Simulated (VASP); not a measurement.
# TeRh (P6_3/mmc) in VASP: notebook

Runs on TeRh. Level: PBEsol. Tasks: single point, relaxation of cell and atoms.

Everything below comes from runs of VASP 6.6.1. Logs are shortened: lines on timing, memory, paths and dates and some standing lists are left out, and cuts for length are marked.

## (1) The cell of the first run

The structure is hexagonal, space group P6_3/mmc (No. 194). The conventional cell has a = 4.008 Å, b = 4.008 Å, c = 5.603 Å, α = 90.00°, β = 90.00°, γ = 120.00°. Within 3.6 Å of Te (site symmetry -6m2) lie 6 Rh at 2.70 Å. Rh (site symmetry -3m) has 6 Te at 2.70 Å and 2 Rh at 2.80 Å within 3.6 Å.

## (2) Single point, PBEsol

INCAR reads:

```
ALGO = Normal
EDIFF = 1E-7
ENCUT = 520
GGA = PS
ISIF = 2
ISMEAR = 0
LASPH = True
LCHARG = False
LREAL = False
LWAVE = False
NBANDS = 29
NELM = 80
PREC = Accurate
SIGMA = 0.1
```

KPOINTS reads:

```
k-points
0
Gamma
  12 12 8
```

POSCAR reads:

```
TeRh
1.0
    4.0077715434      0.0000000000      0.0000000000
   -2.0038857717      3.4708319691      0.0000000000
    0.0000000000      0.0000000000      5.6028757378
Te Rh
2 2
Direct
    0.3333333333      0.6666666667      0.2500000000
    0.6666666667      0.3333333333      0.7500000000
    0.0000000000      0.0000000000      0.0000000000
    0.0000000000      0.0000000000      0.5000000000
```

Potentials or basis: VASP PAW PBE potentials, release 64 (Te, Rh_pv).

The run is started by

```console
> cat potpaw_PBE.64/Te/POTCAR potpaw_PBE.64/Rh_pv/POTCAR > POTCAR
> mpirun -np 1 vasp_std > vasp.out
```

OUTCAR:

```text
EDIFF = 1E-7
   ENCUT = 520
   GGA = PS
   ISIF = 2
   ISMEAR = 0
   LASPH = True
   LREAL = False
   NELM = 80
   PREC = Accurate

 ion  position               nearest neighbor table
   1  0.333  0.667  0.250-   3 2.70   4 2.70   3 2.70   4 2.70   3 2.70   4 2.70   2 3.63   2 3.63
                             2 3.63   2 3.63   2 3.63   2 3.63
   2  0.667  0.333  0.750-   3 2.70   4 2.70   3 2.70   4 2.70   3 2.70   4 2.70   1 3.63   1 3.63
                             1 3.63   1 3.63   1 3.63   1 3.63
   3  0.000  0.000  0.000-   1 2.70   2 2.70   1 2.70   2 2.70   2 2.70   1 2.70   4 2.80   4 2.80

   4  0.000  0.000  0.500-   1 2.70   2 2.70   1 2.70   2 2.70   2 2.70   1 2.70   3 2.80   3 2.80

  LATTYP: Found a hexagonal cell.
 ALAT       =     4.0077715434
 C/A-ratio  =     1.3980027746

  Lattice vectors:

 A1 = (   4.0077715434,   0.0000000000,   0.0000000000)
 A2 = (  -2.0038857717,   3.4708319691,   0.0000000000)
 A3 = (   0.0000000000,   0.0000000000,   5.6028757378)

Analysis of symmetry for initial positions (statically):
=====================================================================
 Subroutine PRICEL returns:
 Original cell was already a primitive cell.

 Routine SETGRP: Setting up the symmetry group for a
 hexagonal supercell.

 Subroutine GETGRP returns: Found 24 space group operations
 (whereof 12 operations were pure point group operations)
 out of a pool of 24 trial point group operations.

The static configuration has the point symmetry D_3d.
 The point group associated with its full space group is D_6h.

Analysis of symmetry for dynamics (positions and initial velocities):
=====================================================================
 Subroutine PRICEL returns:
 Original cell was already a primitive cell.

 Routine SETGRP: Setting up the symmetry group for a
 hexagonal supercell.

 Subroutine GETGRP returns: Found 24 space group operations
 (whereof 12 operations were pure point group operations)
 out of a pool of 24 trial point group operations.

The dynamic configuration has the point symmetry D_3d.
 The point group associated with its full space group is D_6h.

 Subroutine INISYM returns: Found 24 space group operations
 (whereof 12 operations are pure point group operations),
 and found     1 'primitive' translations

----------------------------------------------------------------------------------------

                                     Primitive cell

  volume of cell :      77.9377

  direct lattice vectors                    reciprocal lattice vectors
     4.007771543  0.000000000  0.000000000     0.249515220  0.144057680  0.000000000
    -2.003885772  3.470831969  0.000000000     0.000000000  0.288115359  0.000000000
     0.000000000  0.000000000  5.602875738     0.000000000  0.000000000  0.178479775

  length of vectors
     4.007771543  4.007771543  5.602875738     0.288115359  0.288115359  0.178479775

  position of ions in fractional coordinates (direct lattice)
     0.333333333  0.666666667  0.250000000
     0.666666667  0.333333333  0.750000000
     0.000000000  0.000000000  0.000000000
     0.000000000  0.000000000  0.500000000

  ion indices of the primitive-cell ions
   primitive index   ion index
                 1           1
                 2           2
                 3           3
                 4           4

----------------------------------------------------------------------------------------

 KPOINTS: k-points

Automatic generation of k-mesh.
 Grid dimensions read from file:
 generate k-points for:   12   12    8

 Generating k-lattice:

  Cartesian coordinates                     Fractional coordinates (reciprocal lattice)
     0.020792935  0.012004807  0.000000000     0.083333333  0.000000000  0.000000000
     0.000000000  0.024009613  0.000000000     0.000000000  0.083333333  0.000000000
     0.000000000  0.000000000  0.022309972     0.000000000  0.000000000  0.125000000

  Length of vectors
     0.024009613  0.024009613  0.022309972

  Shift w.r.t. Gamma in fractional coordinates (k-lattice)
     0.000000000  0.000000000  0.000000000

 Subroutine IBZKPT returns following result:
 ===========================================

 Found     95 irreducible k-points:

 Following reciprocal coordinates:
            Coordinates               Weight
  0.000000  0.000000  0.000000      1.000000
  0.083333  0.000000  0.000000      6.000000
  0.166667  0.000000  0.000000      6.000000
  0.250000 -0.000000  0.000000      6.000000
  0.333333 -0.000000  0.000000      6.000000
  0.416667 -0.000000  0.000000      6.000000
[... 16 lines left out ...]
  0.250000 -0.000000  0.125000     12.000000
  0.333333 -0.000000  0.125000     12.000000
 [... further k-points ...]
   k-points           NKPTS =     95   k-points in BZ     NKDIM =     95   number of bands    NBANDS=     29
   number of dos      NEDOS =    301   number of ions     NIONS =      4
   total plane-waves  NPLWV =  37800
   dimension x,y,z NGX =    30 NGY =   30 NGZ =   42
   dimension x,y,z NGXF=    60 NGYF=   60 NGZF=   84
   ions per type =               2   2
   NGX,Y,Z   is equivalent  to a cutoff of  12.44, 12.44, 12.46 a.u.
   NGXF,Y,Z  is equivalent  to a cutoff of  24.89, 24.89, 24.92 a.u.
 SYSTEM =  unknown system
   PREC   = accura    normal or accurate (medium, high low for compatibility)
   ISTART =      0    job   : 0-new  1-cont  2-samecut
   ICHARG =      2    charge: 1-file 2-atom 10-const
   ISPIN  =      1    spin polarized calculation?
   LNONCOLLINEAR =      F non collinear calculations
   LSORBIT =      F    spin-orbit coupling
   LASPH  =      T    aspherical Exc in radial PAW
   ENCUT  =  520.0 eV  38.22 Ry    6.18 a.u.   7.45  7.45 10.42*2*pi/ulx,y,z
   NELM   =     80;   NELMIN=  2; NELMDL= -5     # of ELM steps
   EDIFF  = 0.1E-06   stopping-criterion for ELM
   LREAL  =      F    real-space projection
   EDIFFG = 0.1E-05   stopping-criterion for IOM
   NSW    =      0    number of steps for IOM
   IBRION =     -1    ionic relax: 0-MD 1-quasi-New 2-CG
   NFREE  =      0    steps in history (QN), initial steepest desc. (CG)
   ISIF   =      2    stress and relaxation
   ISYM   =      2    0-nonsym 1-usesym 2-fastsym
   POTIM  = 0.5000    time-step for ionic-motion
   TEBEG  =    0.0;   TEEND  =   0.0 temperature during run
   PSTRESS=    0.0 pullay stress
   NELECT =      42.0000    total number of electrons
   NUPDOWN=      -1.0000    fix difference up-down
   EMIN   =  10.00;   EMAX   =-10.00  energy-range for DOS
   EFERMI =   0.00;   METHOD = LEGACY
   ISMEAR =     0;   SIGMA  =   0.10  broadening in eV -4-tet -1-fermi 0-gaus
   EFERMI_NEDOS =   21; number of points for ismear=-14 and -15
   IALGO  =     38    algorithm
   IMIX   =      4    mixing-type and parameters
     AMIX     =   0.40;   BMIX     =  1.00
     AMIX_MAG =   1.60;   BMIX_MAG =  1.00
  volume/ion in A,a.u.               =      19.48       131.49
  Fermi-wavevector in a.u.,A,eV,Ry     =   1.332218  2.517528 24.147698  1.774806
  Thomas-Fermi vector in A             =   2.461170
   LORBIT       =      0    0 simple, 1 ext, 2 COOP (PROOUT), +10 PAW based schemes
   GGA     = PS    functional components
   LHFCALC =     F    Hartree Fock is set to
   AEXX    =    0.0000 exact exchange contribution
   IVDW    =     0    specifies the selected vdW correction
   LEPSILON=     F    determine dielectric tensor
   LRPA    =     F    only Hartree local field effects (RPA)
 non-spin polarized calculation
 Gauss-broadening in eV      SIGMA  =   0.10
  energy-cutoff  :      520.00
  volume of cell :       77.94
 maximum number of plane-waves:      2121
 NGX is ok and might be reduce to    30
   NGX = 15   NGY = 15   NGZ = 21

 number of electron      42.0000012 magnetization

 Free energy of the ion-electron system (eV)
  ---------------------------------------------------
  ext. energy  EPLUGINS =         0.00000000
  ---------------------------------------------------
  free energy    TOTEN  =       -24.65063019 eV

  energy without entropy =      -24.63638079  energy(sigma->0) =      -24.64350549

 E-fermi :  10.4601     XC(G=0): -11.8394

 val. band max:       10.4452483439   @ k =   0.3333   0.0833   0.0000
 cond. band min:      10.4732314851   @ k =   0.3333   0.0833   0.5000
 fundamental gap:      0.0279831411
 Fermi energy:        10.4601443039

 k-point     1 :       0.0000    0.0000    0.0000
  band No.  band energies     occupation
      1     -35.9771      2.00000
      2     -35.7814      2.00000
      3     -35.7814      2.00000
      4     -35.7532      2.00000
      5     -35.7532      2.00000
      6     -35.7048      2.00000
[... 21 lines left out ...]
     28      15.8176      0.00000
     29      19.2686      0.00000

 k-point     2 :       0.0833    0.0000    0.0000
  band No.  band energies     occupation
      1     -35.9770      2.00000
      2     -35.7820      2.00000
      3     -35.7816      2.00000
      4     -35.7536      2.00000
      5     -35.7533      2.00000
      6     -35.7048      2.00000
[... 21 lines left out ...]
     28      16.2497      0.00000
     29      18.3929      0.00000

 k-point     3 :       0.1667    0.0000    0.0000
  band No.  band energies     occupation
      1     -35.9765      2.00000
      2     -35.7837      2.00000
      3     -35.7820      2.00000
      4     -35.7549      2.00000
      5     -35.7535      2.00000
      6     -35.7046      2.00000
[... 21 lines left out ...]
     28      17.1507      0.00000
     29      17.2177      0.00000

 k-point     4 :       0.2500   -0.0000    0.0000
  band No.  band energies     occupation
      1     -35.9760      2.00000
      2     -35.7859      2.00000
      3     -35.7826      2.00000
      4     -35.7565      2.00000
      5     -35.7538      2.00000
      6     -35.7043      2.00000
[... 21 lines left out ...]
     28      16.9318      0.00000
     29      17.1186      0.00000

 k-point     5 :       0.3333   -0.0000    0.0000
  band No.  band energies     occupation
      1     -35.9754      2.00000
      2     -35.7882      2.00000
      3     -35.7832      2.00000
      4     -35.7582      2.00000
      5     -35.7540      2.00000
      6     -35.7041      2.00000
[... 21 lines left out ...]
     28      16.2231      0.00000
     29      18.2227      0.00000
[... 510 lines left out ...]
     28      16.3174      0.00000
     29      17.8605      0.00000

 k-point    22 :       0.1667    0.0000    0.1250
  band No.  band energies     occupation
      1     -35.9664      2.00000
      2     -35.7826      2.00000
      3     -35.7809      2.00000
      4     -35.7560      2.00000
      5     -35.7546      2.00000
      6     -35.7151      2.00000
[... 21 lines left out ...]
     28      17.2433      0.00000
     29      17.4143      0.00000

 k-point    23 :       0.2500   -0.0000    0.1250
  band No.  band energies     occupation
      1     -35.9658      2.00000
      2     -35.7848      2.00000
      3     -35.7815      2.00000
      4     -35.7576      2.00000
      5     -35.7549      2.00000
      6     -35.7148      2.00000
[... 21 lines left out ...]
     28      17.1047      0.00000
     29      17.7078      0.00000

 k-point    24 :       0.3333   -0.0000    0.1250
  band No.  band energies     occupation
      1     -35.9653      2.00000
      2     -35.7871      2.00000
      3     -35.7821      2.00000
      4     -35.7593      2.00000
      5     -35.7552      2.00000
      6     -35.7146      2.00000
[... 21 lines left out ...]
     28      17.1579      0.00000
     29      18.2117      0.00000

 [... further k-points ...]

------------------------ aborting loop because EDIFF is reached ----------------------------------------

  FORCE on cell =-STRESS in cart. coord.  units (eV):
  Direction    XX          YY          ZZ          XY          YZ          ZX
  --------------------------------------------------------------------------------------
  -------------------------------------------------------------------------------------
  Total       -0.0354097     -0.0354097     -0.0297841      0.0000000      0.0000000     -0.0000000
  in kB       -0.7279224     -0.7279224     -0.6122774      0.0000000      0.0000000     -0.0000000
  external PRESSURE =      -0.6893741 kB  Pullay stress =       0.0000000 kB

 VOLUME and BASIS-vectors are now :
 -----------------------------------------------------------------------------
  energy-cutoff  :      520.00
  volume of cell :       77.94
      direct lattice vectors                 reciprocal lattice vectors
     4.007771543  0.000000000  0.000000000     0.249515220  0.144057680  0.000000000
    -2.003885772  3.470831969  0.000000000     0.000000000  0.288115359  0.000000000
     0.000000000  0.000000000  5.602875738     0.000000000  0.000000000  0.178479775

 POSITION                                       TOTAL-FORCE (eV/Angst)
 -----------------------------------------------------------------------------------
     -0.00000      2.31389      1.40072        -0.000000      0.000000      0.000000
      2.00389      1.15694      4.20216         0.000000     -0.000000      0.000000
      0.00000      0.00000      0.00000         0.000000      0.000000      0.000000
      0.00000      0.00000      2.80144         0.000000      0.000000      0.000000
 -----------------------------------------------------------------------------------
    total drift:                                0.000000     -0.000000      0.000000

  FREE ENERGIE OF THE ION-ELECTRON SYSTEM (eV)
  ---------------------------------------------------
  free  energy   TOTEN  =       -24.6506301929 eV

  energy  without entropy=      -24.6363807875  energy(sigma->0) =      -24.64350549
```

It took 4.8 min on 1 thread of Oxide Virtual Turin-like, shared host; peak memory 0.28 GiB.

What came out:

- Free energy: -24.6506 eV
- Pressure: -0.1 GPa
- Band gap on the k mesh: zero (band 21 reaches 12.15 eV, above the bottom of band 22 at 9.36 eV)

Levels at points of the mesh, in eV from the Fermi level:
```csv
k point,band 18,band 19,band 20,band 21,band 22,band 23,band 24,band 25
"(0.00, 0.00, 0.00)",-1.28,-1.05,-1.05,0.46,1.01,2.36,3.04,3.04
"(0.50, 0.00, 0.00)",-2.04,-1.60,-1.31,-1.23,-0.36,2.03,3.27,4.12
"(0.00, 0.00, 0.50)",-2.54,-1.39,-1.39,1.69,1.69,1.69,1.69,4.91
"(0.50, 0.00, 0.50)",-2.02,-1.88,-1.88,0.23,0.23,1.47,1.47,3.66
```

Caveat: the PAW data sets were made with another functional, which shifts forces and pressure a little; spin-orbit coupling is left out, which moves the levels of the heavy elements.

(Part 1 of 2 ends here.)
